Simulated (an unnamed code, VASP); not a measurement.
## Cross-check of ZnO (zincite) between VASP and the unnamed code

Aim: how closely do two programs agree when they are given the same cell, functional and k mesh? The cell is taken from a series of runs on this material, whose earlier steps may have relaxed, scaled, displaced or heated it; both programs get it as it stands.

Program: the unnamed code. Level of theory: plane waves, with VASP 6.6.1 beside it; r2SCAN. Results are calculated unless marked as measured.

## Step 1: The starting structure

It takes space group P6_3mc (No. 186, hexagonal). Conventional cell: a = 3.235 Å, b = 3.235 Å, c = 5.211 Å, α = 90.00°, β = 90.00°, γ = 120.00°. Nearest to Zn lie 4 O at 1.97 to 1.98 Å. Nearest to O lie 4 Zn at 1.97 to 1.98 Å. Farther neighbours and most contacts between anions are not listed.

## Step 2: unnamed code: relaxation of cell and atoms, r2SCAN

The unnamed code runs on its PAW soft_1 files.

The relaxed volume is the usual yardstick between codes: in a stiff, nearly cubic crystal its relative difference is about their pressure difference at one cell divided by the bulk modulus.

Contents of input.yaml:

```yaml
crystal:
  lattice:
    - [3.2352092634, 0.0, 0.0]
    - [-1.6176046317, 2.8017734087, 0.0]
    - [0.0, 0.0, 5.2108005502]
  atoms:
    - { symbol: Zn, position: [0.3333333333, 0.6666666667, 0.4996591124] }
    - { symbol: Zn, position: [0.6666666667, 0.3333333333, -0.0003408876] }
    - { symbol: O, position: [0.6666666667, 0.3333333333, 0.3793508876] }
    - { symbol: O, position: [0.3333333333, 0.6666666667, 0.8793508876] }
kpoints:
  mp_grid: { grid: [9, 9, 4] }
hamiltonian:
  xc: r2scan
  pseudopotentials: { kind: paw, paw: { folder: soft_1 } }
scf:
  occupations: { method: fixed }
output:
  forces: true
  stress: true
  eigenvalues: true
basis:
  ecutwfc: 600.0
relax:
  adjacent_minimum: "off"
  f_tol: 0.001
  max_steps: 60
  cell: { stress_tol: 0.01 }
```

On the command line:

```sh
> dft run input.yaml --threads 4 --pin off --max-ram 9216MiB --backend cpu --events-out ev --progress --plain --runs-dir out
```

Numbers of over 12 decimals in the logs are rounded to 6 here.

Output:

```text
Engine: dft, x86_64-unknown-linux-gnu
Pseudopotentials: kind: paw
Pseudopotential: Zn, paw, valence charge 12, recommended cutoff 500 eV (meta_gga), soft_1/Zn.paw
Pseudopotential: O, paw, valence charge 6, recommended cutoff 500 eV (meta_gga), soft_1/O.paw
Functional definition: r2SCAN
  parameter k0 = 0.174
  parameter k1 = 0.065
  parameter a1 = 4.9479
  exchange = r2scan_x(k0 = k0, k1 = k1, a1 = a1)
  correlation = r2scan_c
Crystal: 4 atoms, lattice volume = 47.232 Å³
Basis set: ecut = 600 eV, 1581 PW (Γ), exchange–correlation on 108×108×180 points (64 copies of the dense FFT grid, shifted against one another)
Bands: 22, of which v1, the nominal top of the filled ones, is band 18 counted from 1 (17 counted from 0)
Symmetry: 12 space group operations
Space group: P63mc (ITA 186), of the structure as read, at distance tolerance 3.6e-5 Å
k-points: 36 of 324 (time reversal used)
Non-local potential: Zn, projectors of the file, l = 0: 2, l = 1: 2, l = 2: 3, l = 3: 1
Non-local potential: O, projectors of the file, l = 0: 2, l = 1: 2, l = 2: 1
PAW form: soft (Blöchl's): semilocal exchange-correlation on the pseudo side does not see the compensation charge
PAW frozen core: Zn, regenerated for the run's functional (the file was generated under x = pbe(κ = 0.804, μ = 0.219515), c = pbe(β = 0.066725))
PAW frozen core: O, regenerated for the run's functional (the file was generated under x = pbe(κ = 0.804, μ = 0.219515), c = pbe(β = 0.066725))
PAW one-centre angular grid: Zn, 590 points (default); XC on 160 Gauss nodes
PAW one-centre angular grid: O, 302 points (default); XC on 160 Gauss nodes
Initial density: superposition of atomic densities (chi_scale 0.1, normalization cell, long waves kept (reshape's long-wave potential 0.00 eV rms))
Initial wavefunctions: pseudopotential atomic-orbital guess
Functional: x = r2scan, c = r2scan; τ floored in thin density (d = 2e-4 eV/Å³)
SCF iter   1: F=—  HF=-7790.871066 eV  |F-HF|=—  |Δ(HF+E_count)|=         —  Δρ=1.25e-1  dr2=3.86e0  dr2_τ=8.68e-2  ethr=3.10e-3  ⟨swp⟩=4.4  Hψ=3655  notcnv=0  defer=62
preconditioner: auto → Resta (q_TF=auto, 2.608 Å⁻¹)  ε∞=5.7  [insulator: Δε(μ)=1.690 eV  Ē_g=14.889 eV  n_scr=22 (ndim 8)  ℏωp=32.4 eV  f_vac=0.000  ε∞_Penn≈5.7]
SCF iter   2: F=—  HF=-7789.909390 eV  |F-HF|=—  |Δ(HF+E_count)|=   9.62e-1  Δρ=3.09e-2  dr2=3.70e-1  dr2_τ=1.67e-2  ethr=3.10e-3  ⟨swp⟩=2.9  Hψ=1863  notcnv=0  defer=67
SCF iter   3: F=—  HF=-7789.862349 eV  |F-HF|=—  |Δ(HF+E_count)|=   4.70e-2  Δρ=2.17e-2  dr2=1.74e-1  dr2_τ=3.93e-3  ethr=1.03e-3  ⟨swp⟩=2.0  Hψ=1737  notcnv=0  defer=61
SCF iter   4: F=—  HF=-7789.862486 eV  |F-HF|=—  |Δ(HF+E_count)|=   1.37e-4  Δρ=8.47e-3  dr2=1.61e-2  dr2_τ=6.28e-4  ethr=4.82e-4  ⟨swp⟩=2.2  Hψ=1449  notcnv=0  defer=69
SCF iter   5: F=—  HF=-7789.875429 eV  |F-HF|=—  |Δ(HF+E_count)|=   1.29e-2  Δρ=3.02e-3  dr2=3.84e-3  dr2_τ=1.33e-4  ethr=4.47e-5  ⟨swp⟩=2.8  Hψ=1768  notcnv=0  defer=70
SCF iter   6: F=—  HF=-7789.874506 eV  |F-HF|=—  |Δ(HF+E_count)|=   9.23e-4  Δρ=1.43e-3  dr2=4.77e-4  dr2_τ=1.61e-5  ethr=1.07e-5  ⟨swp⟩=2.6  Hψ=1496  notcnv=0  defer=70
SCF iter   7: F=—  HF=-7789.874602 eV  |F-HF|=—  |Δ(HF+E_count)|=   9.58e-5  Δρ=3.22e-4  dr2=3.29e-5  dr2_τ=1.35e-6  ethr=1.33e-6  ⟨swp⟩=2.0  Hψ=1441  notcnv=0  defer=70
SCF iter   8: F=—  HF=-7789.874603 eV  |F-HF|=—  |Δ(HF+E_count)|=   1.40e-6  Δρ=4.40e-5  dr2=9.13e-7  dr2_τ=1.70e-8  ethr=9.13e-8  ⟨swp⟩=2.0  Hψ=1388  notcnv=0
SCF iter   9: F=-7789.874604 eV  HF=-7789.874604 eV  |F-HF|=1.27e-9  |Δ(HF+E_count)|=   2.22e-7  Δρ=7.93e-6  dr2=2.27e-8  dr2_τ=1.30e-9  ethr=2.78e-10  ⟨swp⟩=5.0  Hψ=4395  notcnv=0
SCF 1 converged in 9 iterations: F = -7789.874604 eV  dr2 = 2.27e-8
  greatest PAW one-centre occupation: 0.987 electrons in one spin orbital (limit 2), on the Zn atom at site 1 (counted from 0), in its partial waves of l = 2
relax step   1: F+E_penalty+E_count = -7789.87460361 eV  Δ(F+E_penalty+E_count) = +0.000e0 eV  max|allowed force component| = 2.841e-5 eV/Å  Δτ_max = 0.0000 Å  P = -0.001 GPa  Ω = 47.232 Å³  (9 SCF iters, dr2 threshold 1.00e-7 eV, accepted)
Initial density: handed on by an earlier stage of this run
Initial wavefunctions: pseudopotential atomic-orbital guess (no wavefunctions were taken with the density)
iter 1 solved again at ethr=1.58e-7 eV; its pass at ethr=3.10e-3 eV (dr2=5.67e-5 eV) is discarded
SCF iter   1: F=—  HF=-7789.874604 eV  |F-HF|=—  |Δ(HF+E_count)|=         —  Δρ=1.03e-5  dr2=3.53e-8  dr2_τ=2.48e-9  ethr=1.58e-7  ⟨swp⟩=3.1  Hψ=5790  notcnv=0  defer=69
preconditioner: auto → Resta (q_TF=auto, 2.608 Å⁻¹)  ε∞=6.8  [insulator: Δε(μ)=1.235 eV  Ē_g=13.501 eV  n_scr=22 (ndim 8)  ℏωp=32.4 eV  f_vac=0.038  ε∞_Penn≈6.8]
SCF iter   2: F=—  HF=-7789.874604 eV  |F-HF|=—  |Δ(HF+E_count)|=   8.05e-8  Δρ=4.68e-6  dr2=1.06e-8  dr2_τ=1.22e-9  ethr=9.82e-11  ⟨swp⟩=2.6  Hψ=1581  notcnv=0  defer=65
SCF iter   3: F=—  HF=-7789.874604 eV  |F-HF|=—  |Δ(HF+E_count)|=  6.89e-10  Δρ=2.84e-6  dr2=4.17e-9  dr2_τ=1.17e-10  ethr=2.94e-11  ⟨swp⟩=2.6  Hψ=1450  notcnv=0  defer=65
SCF iter   4: F=—  HF=-7789.874604 eV  |F-HF|=—  |Δ(HF+E_count)|=   1.41e-9  Δρ=1.66e-6  dr2=1.14e-9  dr2_τ=5.48e-11  ethr=1.16e-11  ⟨swp⟩=2.0  Hψ=1440  notcnv=0  defer=65
SCF iter   5: F=—  HF=-7789.874604 eV  |F-HF|=—  |Δ(HF+E_count)|=  1.09e-11  Δρ=9.57e-7  dr2=3.40e-10  dr2_τ=1.65e-11  ethr=3.16e-12  ⟨swp⟩=2.9  Hψ=1603  notcnv=0  defer=65
SCF iter   6: F=—  HF=-7789.874604 eV  |F-HF|=—  |Δ(HF+E_count)|=  5.28e-11  Δρ=6.85e-8  dr2=2.42e-12  dr2_τ=2.34e-13  ethr=1.00e-12  ⟨swp⟩=2.4  Hψ=1310  notcnv=0  defer=65
SCF iter   7: F=-7789.874604 eV  HF=-7789.874604 eV  |F-HF|=1.82e-12  |Δ(HF+E_count)|=    0.00e0  Δρ=4.07e-8  dr2=5.02e-13  dr2_τ=4.48e-14  ethr=1.00e-12  ⟨swp⟩=8.7  Hψ=4323  notcnv=0
SCF 2 converged in 7 iterations: F = -7789.874604 eV  dr2 = 5.02e-13
  greatest PAW one-centre occupation: 0.987 electrons in one spin orbital (limit 2), on the Zn atom at site 0 (counted from 0), in its partial waves of l = 2
relax step   2: F+E_penalty+E_count = -7789.87460361 eV  Δ(F+E_penalty+E_count) = -4.309e-9 eV  max|allowed force component| = 4.785e-5 eV/Å  Δτ_max = 0.0000 Å  P = -0.000 GPa  Ω = 47.232 Å³  stress off target by 2.97e-3 GPa  SCF on the basis re-selected at this cell (its energy is not comparable with the rows above)  (7 SCF iters)
basis re-selected at this cell: Δ(F+E_penalty+E_count) = -4.309e-9 eV, ΔP = +0.000 GPa vs the last step (what re-selecting the basis moved, of the pressure what is left beyond the Pulay correction that the steps carried, after the strain that the cell walked since its last selection, with what the two solves' SCF thresholds leave and, on support functions, any second-order correction that the steps lacked; it is no m [...]
SCF converged after 7 iterations
Free energy (F): -7789.874604 eV
Harris-Foulkes:  -7789.874604 eV  (|F-HF|=1.82e-12)
Internal energy: -7789.874604 eV  (E = F + TS)
E sigma→0 (E₀):  -7789.874604 eV
Fermi energy:    6.918348 eV
--- Per-component energies (eV) ---
  E_band       = 47.849835
  E_kinetic    = 630.008282
  E_local      = -4446.647768  (includes V_loc(G=0)·N_el)
  E_nonlocal   = 1768.069098
  E_hartree    = 1677.197069
  E_xc         = -280.257416
  E_vxc        = -304.744635  (∫ρ·V_xc dr)
  E_paw        = -4167.441321  (= ΣΔE_a)
  E_vpaw       = -971.176631  (= ΣTr[D̂ρ^β])
  E_aug_tail   = 0.000422  (compensation charges beyond the density's cutoff)
  E_vtau       = 17.946921  (kinetic-family band-sum trace: ∫τ·v_τ [+ j·A + Jᵃ·Aᵃ] dr)
  E_ewald      = -2970.373853
  E_core_change = -0.429116  (= ΣΔE_core)
  E_smearing   = -0.000000  (= −TS)
  E_closure    = -0.000000  (closes the sum)
  Σ components = -7789.874604   (vs F -7789.874604, Δ=0.00e0)
--- Forces (eV/Å), atoms counted from 1 ---
  atom   1  Zn     0.00000000     0.00000000     0.00004816
  atom   2  Zn     0.00000000    -0.00000000     0.00004816
  atom   3  O      0.00000000     0.00000000    -0.00004755
  atom   4  O     -0.00000000    -0.00000000    -0.00004755
  max |Σ_I F_I| component: 1.22e-6 eV/Å
--- Stress (GPa, compression-positive) ---
       -0.002110       0.000000      -0.000000
        0.000000      -0.002110       0.000000
       -0.000000       0.000000       0.002975
  P = ⅓ Tr σ = -0.0004 GPa (-0.004 kbar)
--- Band table (eV; the first three rows and the last of 36) ---
  k-point 0: bands = [... 14 lower, 6.1034, 6.8214, 6.9183, 6.9183, 8.1531, 12.8012, 15.7489, 20.6898]
  k-point 1: bands = [... 14 lower, 6.2253, 6.2253, 6.8018, 6.8018, 9.2438, 12.2178, 16.2800, 20.0585]
  k-point 2: bands = [... 14 lower, 6.5162, 6.5162, 6.5162, 6.5162, 10.8542, 10.8542, 17.7577, 17.7577]
  k-point 35: bands = [... 14 lower, 4.1768, 4.1768, 5.6290, 5.6290, 15.4513, 15.4513, 15.6474, 15.6474]
--- Relaxed structure (1 steps of the walk, 1 accepted, 1 SCFs on fresh bases) ---
  F+E_penalty+E_count = -7789.87460361 eV   max|allowed force component| = 4.785e-5 eV/Å   (the final SCF, on the basis selected at the relaxed cell)
  cell:  # Å, volume = 47.2324 Å³
    - [3.235209, 0.0, 0.0]
    - [-1.617605, 2.801773, 0.0]
    - [0.0, 0.0, 5.2108005502]
  atoms:
    - { symbol: Zn, position: [0.333333, 0.666667, 0.4996591124] }
    - { symbol: Zn, position: [0.666667, 0.333333, -0.0003408876] }
    - { symbol: O, position: [0.666667, 0.333333, 0.3793508876] }
    - { symbol: O, position: [0.333333, 0.666667, 0.8793508876] }
```

The job ended after 37 s (4 threads of Intel Xeon at 2.50GHz (Skylake/Cascade Lake), shared host; peak memory 0.49 GiB).

(Part 1 of 2 ends here.)

[Lines on the potential files, build, host, timing and source positions are cut from VASP's logs without a mark.]

[Logs are printed without paths, hosts, clocks, repeated set-up lines and the standing remarks that a program may print on its own settings, such as how far it seeks lower states.]

[Hosts, paths, dates, database ids (printed as entryN), source tags and the programs' standing remarks are cut or masked in the printed files.]

[VASP runs that did not converge can be left out without a line of their own.]
